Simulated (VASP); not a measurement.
# Cu3Pt (Pm-3m) in VASP: a series of runs, part 2 of 2

VASP 6.6.1. The steps go on from the part before.

## Step 4: Relaxation of cell and atoms, r2SCAN

This run uses another cell than the first one, of 12.77 Å³/atom.

File POSCAR:

```
Cu3Pt
1.0
    3.7100000000      0.0000000000      0.0000000000
    0.0000000000      3.7100000000      0.0000000000
    0.0000000000      0.0000000000      3.7100000000
Cu Pt
3 1
Direct
    0.0000000000      0.5000000000      0.5000000000
    0.5000000000      0.0000000000      0.5000000000
    0.5000000000      0.5000000000      0.0000000000
    0.0000000000      0.0000000000      0.0000000000
```

File INCAR.step1:

```
SYSTEM = Cu3Pt
  PREC = Accurate
  ENCUT = 600
  ISMEAR = -1
  SIGMA = 0.1
  LREAL = .FALSE.
  LASPH = .TRUE.
  NELM = 80
  GGA = PE
  ALGO = Normal
  EDIFF = 1E-4
  LWAVE = .TRUE.
  LCHARG = .FALSE.
```

File INCAR.step2:

```
SYSTEM = Cu3Pt
  PREC = Accurate
  ENCUT = 600
  EDIFF = 1E-6
  ISMEAR = -1
  SIGMA = 0.1
  LREAL = .FALSE.
  LASPH = .TRUE.
  NELM = 80
  ALGO = Normal
  ISIF = 3
  LWAVE = .FALSE.
  LCHARG = .FALSE.
  METAGGA = R2SCAN
  LMIXTAU = .TRUE.
  IBRION = 2
  NSW = 80
  EDIFFG = -0.01
  ISTART = 1
```

File KPOINTS:

```
Automatic mesh
0
G
  9 9 9
  0 0 0
```

Potentials or basis: VASP PAW PBE potentials, release 64 (Cu, Pt).

Command:

```bash
cat potpaw_PBE.64/Cu/POTCAR potpaw_PBE.64/Pt/POTCAR > POTCAR
cp INCAR.step1 INCAR
mpirun -np 1 vasp_std > vasp.out
cp INCAR.step2 INCAR
mpirun -np 1 vasp_std > vasp.out
```

OUTCAR:

```text
SYSTEM = Cu3Pt
   PREC = Accurate
   ENCUT = 600
   EDIFF = 1E-6
   ISMEAR = -1
   LREAL = .FALSE.
   LASPH = .TRUE.
   NELM = 80
   ISIF = 3
   METAGGA = R2SCAN
   IBRION = 2
   NSW = 80
   EDIFFG = -0.01
   ISTART = 1

 ion  position               nearest neighbor table
   1  0.000  0.500  0.500-   2 2.62   3 2.62   4 2.62   3 2.62   4 2.62   2 2.62   4 2.62   4 2.62
                             2 2.62   3 2.62   3 2.62   2 2.62
   2  0.500  0.000  0.500-   1 2.62   3 2.62   4 2.62   3 2.62   4 2.62   1 2.62   3 2.62   3 2.62
                             1 2.62   4 2.62   4 2.62   1 2.62
   3  0.500  0.500  0.000-   1 2.62   2 2.62   4 2.62   1 2.62   2 2.62   2 2.62   4 2.62   2 2.62
                             1 2.62   4 2.62   1 2.62   4 2.62
   4  0.000  0.000  0.000-   1 2.62   2 2.62   3 2.62   1 2.62   2 2.62   1 2.62   3 2.62   1 2.62
                             2 2.62   3 2.62   2 2.62   3 2.62

  LATTYP: Found a simple cubic cell.
 ALAT       =     3.7100000000

  Lattice vectors:

 A1 = (   3.7100000000,   0.0000000000,   0.0000000000)
 A2 = (   0.0000000000,   3.7100000000,   0.0000000000)
 A3 = (   0.0000000000,   0.0000000000,   3.7100000000)

Analysis of symmetry for initial positions (statically):
=====================================================================
 Subroutine PRICEL returns:
 Original cell was already a primitive cell.

 Routine SETGRP: Setting up the symmetry group for a
 simple cubic supercell.

 Subroutine GETGRP returns: Found 48 space group operations
 (whereof 48 operations were pure point group operations)
 out of a pool of 48 trial point group operations.

The static configuration has the point symmetry O_h .

Analysis of symmetry for dynamics (positions and initial velocities):
=====================================================================
 Subroutine PRICEL returns:
 Original cell was already a primitive cell.
[... 137 lines left out ...]
   METAGGA = R2SCAN    functional components
   LHFCALC =     F    Hartree Fock is set to
   AEXX    =    0.0000 exact exchange contribution
   IVDW    =     0    specifies the selected vdW correction
   LEPSILON=     F    determine dielectric tensor
   LRPA    =     F    only Hartree local field effects (RPA)
 conjugate gradient relaxation of ions
 non-spin polarized calculation
  energy-cutoff  :      600.00
  volume of cell :       51.06
 maximum number of plane-waves:      1743
 NGX is ok and might be reduce to    30
   NGX = 15   NGY = 15   NGZ = 15

--------------------------------------- Ionic step        1  -------------------------------------------

 number of electron      43.0000061 magnetization

 Free energy of the ion-electron system (eV)
  ---------------------------------------------------
  ext. energy  EPLUGINS =         0.00000000
  ---------------------------------------------------
  free energy    TOTEN  =       -84.63880335 eV

  energy without entropy =      -84.58592536  energy(sigma->0) =      -84.61236435

------------------------ aborting loop because EDIFF is reached ----------------------------------------

  FORCE on cell =-STRESS in cart. coord.  units (eV):
  Direction    XX          YY          ZZ          XY          YZ          ZX
  --------------------------------------------------------------------------------------
  -------------------------------------------------------------------------------------
  Total       -0.9428546     -0.9428546     -0.9428546     -0.0000000     -0.0000000     -0.0000000
  in kB      -29.5824120    -29.5824120    -29.5824120     -0.0000000     -0.0000000     -0.0000000
  external PRESSURE =     -29.5824120 kB  Pullay stress =       0.0000000 kB
[... 63 lines left out ...]
--------------------------------------- Ionic step        3  -------------------------------------------

 number of electron      43.0000034 magnetization

 Free energy of the ion-electron system (eV)
  ---------------------------------------------------
  ext. energy  EPLUGINS =         0.00000000
  ---------------------------------------------------
  free energy    TOTEN  =       -84.64646294 eV

  energy without entropy =      -84.59329393  energy(sigma->0) =      -84.61987843

 E-fermi :   8.2322     XC(G=0): -13.9937

 val. band max:        8.2239072039   @ k =   0.4444   0.4444   0.1111
 cond. band min:       8.2695461975   @ k =   0.3333   0.2222   0.0000
 fundamental gap:      0.0456389936
 Fermi energy:         8.2321783478

 k-point     1 :       0.0000    0.0000    0.0000
  band No.  band energies     occupation
      1      -1.3774      2.00000
      2       2.4986      2.00000
      3       2.4986      2.00000
      4       3.3948      2.00000
      5       3.3948      2.00000
      6       3.3948      2.00000
[... 661 lines left out ...]
     24      11.3922      0.00000
     25      15.3476      0.00000

 [... further k-points ...]

------------------------ aborting loop because EDIFF is reached ----------------------------------------

  FORCE on cell =-STRESS in cart. coord.  units (eV):
  Direction    XX          YY          ZZ          XY          YZ          ZX
  --------------------------------------------------------------------------------------
  -------------------------------------------------------------------------------------
  Total       -0.0075693     -0.0075693     -0.0075693      0.0000000      0.0000000     -0.0000000
  in kB       -0.2413449     -0.2413449     -0.2413449      0.0000000      0.0000000     -0.0000000
  external PRESSURE =      -0.2413449 kB  Pullay stress =       0.0000000 kB
[... 19 lines left out ...]
  FREE ENERGIE OF THE ION-ELECTRON SYSTEM (eV)
  ---------------------------------------------------
  free  energy   TOTEN  =       -84.6464629391 eV

  energy  without entropy=      -84.5932939263  energy(sigma->0) =      -84.61987843

 reached required accuracy - stopping structural energy minimisation
```

OUTCAR.step1:

```text
SYSTEM = Cu3Pt
   PREC = Accurate
   ENCUT = 600
   ISMEAR = -1
   LREAL = .FALSE.
   LASPH = .TRUE.
[... 904 lines left out ...]
      1.85500      0.00000      1.85500         0.000000      0.000000      0.000000
      1.85500      1.85500      0.00000         0.000000      0.000000      0.000000
      0.00000      0.00000      0.00000         0.000000      0.000000      0.000000
 -----------------------------------------------------------------------------------
    total drift:                                0.000000      0.000000     -0.000000

  FREE ENERGIE OF THE ION-ELECTRON SYSTEM (eV)
  ---------------------------------------------------
  free  energy   TOTEN  =       -17.8529248820 eV

  energy  without entropy=      -17.7951317401  energy(sigma->0) =      -17.82402831
```

Wall time 4.8 min (1 thread of Intel Xeon 6975P-C (Granite Rapids), shared host); peak memory 0.22 GiB.

Results:

* Free energy: -84.6465 eV
* Relaxed volume: 12.56 Å³/atom
* Relaxed cell: a = 3.690 Å, b = 3.690 Å, c = 3.690 Å, α = 90.00°, β = 90.00°, γ = 90.00°
* Space group after relaxing (to 0.1 Å): Pm-3m (No. 221)
* Energy gained by relaxing: 1.9 meV/atom
* Ionic steps: 3
* Pressure after relaxing: 0.0 GPa
* Band gap on the k mesh: zero (an odd number of electrons rules out a gap without spin polarisation)

Step by step:
| step | energy change (eV) | largest force (eV/Å) | pressure (GPa) | volume (Å³) |
| --- | --- | --- | --- | --- |
| 1 | 0.0000 | 0.0000 | -2.96 | 51.06 |
| 2 | 0.0021 | 0.0000 | 3.50 | 49.34 |
| 3 | -0.0077 | 0.0000 | -0.02 | 50.25 |

Final structure:
```yaml
crystal:
  lattice:
    - [3.69015, 0.00000, 0.00000]
    - [0.00000, 3.69015, 0.00000]
    - [0.00000, 0.00000, 3.69015]
  atoms:
    - { symbol: Cu, position: [0.00000, 0.50000, 0.50000] }
    - { symbol: Cu, position: [0.50000, 0.00000, 0.50000] }
    - { symbol: Cu, position: [0.50000, 0.50000, 0.00000] }
    - { symbol: Pt, position: [0.00000, 0.00000, 0.00000] }
```

Caveat: the PAW data sets were made with another functional, which shifts forces and pressure a little; spin-orbit coupling is left out, which moves the levels of the heavy elements.

## Step 5: The runs side by side

| task | cell | cutoff (eV) | gap on the mesh (eV) | pressure (GPa) |
| --- | --- | --- | --- | --- |
| single point | a = 3.735 Å, 4 atoms | 520 | none | -6.2 |
| single point | a = 3.758 Å, 4 atoms | 520 | none | -9.1 |
| relaxation of cell and atoms | relaxed from a = 3.710 Å, 4 atoms | 600 | none | 0.0 |

Alike in all rows: level r2SCAN; potentials or basis VASP PAW PBE potentials, release 64 (Cu, Pt); no spin polarisation; k mesh 9 × 9 × 9; smearing fermi-dirac 0.1 eV.

Caveats: the PAW data sets were made with another functional, which shifts forces and pressure a little; spin-orbit coupling is left out, which moves the levels of the heavy elements; the cell stands under tension (at least some runs).

Total energies depend on the potentials used, so only differences within one code and one set of settings carry meaning.
